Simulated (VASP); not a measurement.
# LiRh (P-6m2) in VASP: notebook, part 2 of 2

VASP 6.6.1. The steps go on from the part before.

## 4. Relaxation of shape and atoms at fixed volume, PBEsol (13.30 Å³/atom)

This run uses another cell than the first one, of 13.30 Å³/atom.

Contents of INCAR:

```
  ALGO = Normal
  EDIFF = 1E-7
  EDIFFG = -0.01
  ENCUT = 600
  GGA = PS
  IBRION = 2
  ISIF = 4
  ISMEAR = 0
  LASPH = T
  LCHARG = F
  LREAL = F
  LWAVE = F
  NELM = 60
  NSW = 50
  PREC = Accurate
  SIGMA = 0.1
```

Contents of KPOINTS:

```
k-points
0
Gamma
  18 18 10
```

Contents of POSCAR:

```
LiRh
1.0
    2.6516561490      0.0000000000      0.0000000000
   -1.3258280745      2.2964015871      0.0000000000
    0.0000000000      0.0000000000      4.3688310496
Li Rh
1 1
Direct
    0.0000000000      0.0000000000      0.5000000000
    0.6666666667      0.3333333333      0.0000000000
```

Potentials or basis: VASP PAW PBE potentials, release 64 (Li_sv, Rh_pv).

On the command line:

```bash
> cat potpaw_PBE.64/Li_sv/POTCAR potpaw_PBE.64/Rh_pv/POTCAR > POTCAR
> mpirun -np 1 vasp_std > vasp.out
```

OUTCAR:

```text
EDIFF = 1E-7
   EDIFFG = -0.01
   ENCUT = 600
   GGA = PS
   IBRION = 2
   ISIF = 4
   ISMEAR = 0
   LASPH = T
   LREAL = F
   NELM = 60
   NSW = 50
   PREC = Accurate

 ion  position               nearest neighbor table
   1  0.000  0.000  0.500-   2 2.67   2 2.67   2 2.67   2 2.67   2 2.67   2 2.67
   2  0.667  0.333  0.000-   1 2.67   1 2.67   1 2.67   1 2.67   1 2.67   1 2.67

  LATTYP: Found a hexagonal cell.
 ALAT       =     2.6516561490
 C/A-ratio  =     1.6475858121

  Lattice vectors:

 A1 = (   2.6516561490,   0.0000000000,   0.0000000000)
 A2 = (  -1.3258280745,   2.2964015871,   0.0000000000)
 A3 = (   0.0000000000,   0.0000000000,   4.3688310496)

Analysis of symmetry for initial positions (statically):
[... 270 lines left out ...]
      5       0.4636      2.00000
      6       2.8236      2.00000
      7       4.3461      2.00000
      8       4.3461      2.00000
      9       6.7532      0.00002
     10       6.7532      0.00002
     11       7.0308      0.00000
     12      13.7285      0.00000
     13      24.0896      0.00000
[... 354 lines left out ...]
  band No.  band energies     occupation
      1     -39.8283      2.00000
      2     -39.4068      2.00000
      3     -39.1190      2.00000
      4     -38.0944      2.00000
      5       1.9814      2.00000
      6       3.0530      2.00000
      7       4.5199      2.00000
      8       5.6870      2.00000
      9       6.2488      1.99621
     10       9.0077      0.00000
     11      11.9246      0.00000
     12      14.5701      0.00000
     13      15.8408      0.00000

 [... further k-points ...]

------------------------ aborting loop because EDIFF is reached ----------------------------------------

  FORCE on cell =-STRESS in cart. coord.  units (eV):
  Direction    XX          YY          ZZ          XY          YZ          ZX
  --------------------------------------------------------------------------------------
  -------------------------------------------------------------------------------------
  Total       -0.5502595     -0.5502595     -0.5383337      0.0000000     -0.0000000      0.0000000
  in kB      -33.1396418    -33.1396418    -32.4214050      0.0000000     -0.0000000      0.0000000
  external PRESSURE =     -32.9002295 kB  Pullay stress =       0.0000000 kB
[... 17 lines left out ...]
  FREE ENERGIE OF THE ION-ELECTRON SYSTEM (eV)
  ---------------------------------------------------
  free  energy   TOTEN  =       -10.3741633735 eV

  energy  without entropy=      -10.3678970679  energy(sigma->0) =      -10.37103022

 reached required accuracy - stopping structural energy minimisation
```

OSZICAR:

```text
N       E                     dE             d eps       ncg     rms          rms(c)
DAV:   1     0.148239018385E+03    0.14824E+03   -0.12143E+04  5788   0.170E+03
DAV:   2    -0.573280346057E+01   -0.15397E+03   -0.14941E+03  6122   0.415E+02
DAV:   3    -0.110011057863E+02   -0.52683E+01   -0.51723E+01 10270   0.657E+01
DAV:   4    -0.112114841453E+02   -0.21038E+00   -0.21025E+00  6649   0.976E+00
[... 21 lines left out ...]
DAV:   1    -0.103743575945E+02   -0.21211E-03   -0.56348E-03  6197   0.780E-01    0.701E-02
DAV:   2    -0.103742078744E+02    0.14972E-03   -0.26015E-04  6297   0.165E-01    0.411E-02
DAV:   3    -0.103741706588E+02    0.37216E-04   -0.60214E-05  6862   0.838E-02    0.149E-02
DAV:   4    -0.103741633931E+02    0.72657E-05   -0.19184E-05  6638   0.364E-02    0.433E-03
DAV:   5    -0.103741633735E+02    0.19556E-07   -0.76484E-07  6782   0.819E-03
   3 F= -.10374163E+02 E0= -.10371030E+02  d E =-.123251E-02
```

CONTCAR:

```text
LiRh
   1.00000000000000
     2.6431401093648028    0.0000000000000000   -0.0000000000000000
    -1.3215700546824014    2.2890264804377960    0.0000000000000000
    -0.0000000000000000   -0.0000000000000000    4.3970286276320021
  Li              Rh
     1     1
Direct
     0.0000000000000000    0.0000000000000000    0.5000000000000000
     0.6666666667000030    0.3333333332999970    0.0000000000000000

  0.00000000E+00  0.00000000E+00  0.00000000E+00
  0.00000000E+00  0.00000000E+00  0.00000000E+00
```

Wall time 68 s (1 thread of Intel Xeon Platinum 8559C (Emerald Rapids), shared host); peak memory 0.22 GiB.

Results:

```
Free energy               : -10.3742 eV
Energy gained by relaxing : 0.6 meV/atom
Ionic steps               : 3
Pressure after relaxing   : -3.3 GPa
Band gap on the k mesh    : zero (bands 9 and 10 overlap by 1.81 eV)
```

The path:
| step | energy change (eV) | largest force (eV/Å) | pressure (GPa) | volume (Å³) |
| --- | --- | --- | --- | --- |
| 1 | 0.0000 | 0.0000 | -3.72 | 26.60 |
| 2 | -0.0012 | 0.0000 | -3.33 | 26.60 |
| 3 | -0.0012 | 0.0000 | -3.29 | 26.60 |

Final structure:
```
Li Rh
1.0
     2.64314    0.00000    0.00000
    -1.32157    2.28903    0.00000
     0.00000    0.00000    4.39703
Li Rh
1 1
Direct
  0.00000 0.00000 0.50000
  0.66667 0.33333 0.00000
```

Levels at points of the mesh, in eV from the Fermi level:
```csv
k point,band 7,band 8,band 9,band 10,band 11,band 12
"(0.00, 0.00, 0.00)",-2.11,-2.11,0.30,0.30,0.58,7.27
"(0.50, 0.00, 0.00)",-1.93,-0.41,1.55,1.57,4.85,7.92
"(0.00, 0.00, 0.50)",-2.10,-2.10,-2.07,0.27,0.27,11.73
"(0.50, 0.00, 0.50)",-0.73,-0.49,1.57,1.79,2.39,8.34
```

Caveat: the cutoff is under 1.25 times the usual one of these potentials, so pressure, stress and relaxed cells hold a basis-set (Pulay) error; the PAW data sets were made with another functional, which shifts forces and pressure a little.

## 5. Summary

| cell | gap on the mesh (eV) | pressure (GPa) |
| --- | --- | --- |
| relaxed from a = 2.581, b = 2.581, c = 4.210 Å, angles 90.0, 90.0, 120.0°, 2 atoms | none | 7.9 |
| relaxed from a = 2.599, b = 2.599, c = 4.282 Å, angles 90.0, 90.0, 120.0°, 2 atoms | none | 3.6 |
| relaxed from a = 2.652, b = 2.652, c = 4.369 Å, angles 90.0, 90.0, 120.0°, 2 atoms | none | -3.3 |

Alike in all rows: task relaxation of shape and atoms at fixed volume; level PBEsol; potentials or basis VASP PAW PBE potentials, release 64 (Li_sv, Rh_pv); no spin polarisation; k mesh 18 × 18 × 10; cutoff (eV) 600; smearing gaussian 0.1 eV.

Caveats: the cutoff is under 1.25 times the usual one of these potentials, so pressure, stress and relaxed cells hold a basis-set (Pulay) error; the PAW data sets were made with another functional, which shifts forces and pressure a little.

Absolute energies hang on the potentials; compare differences alone.
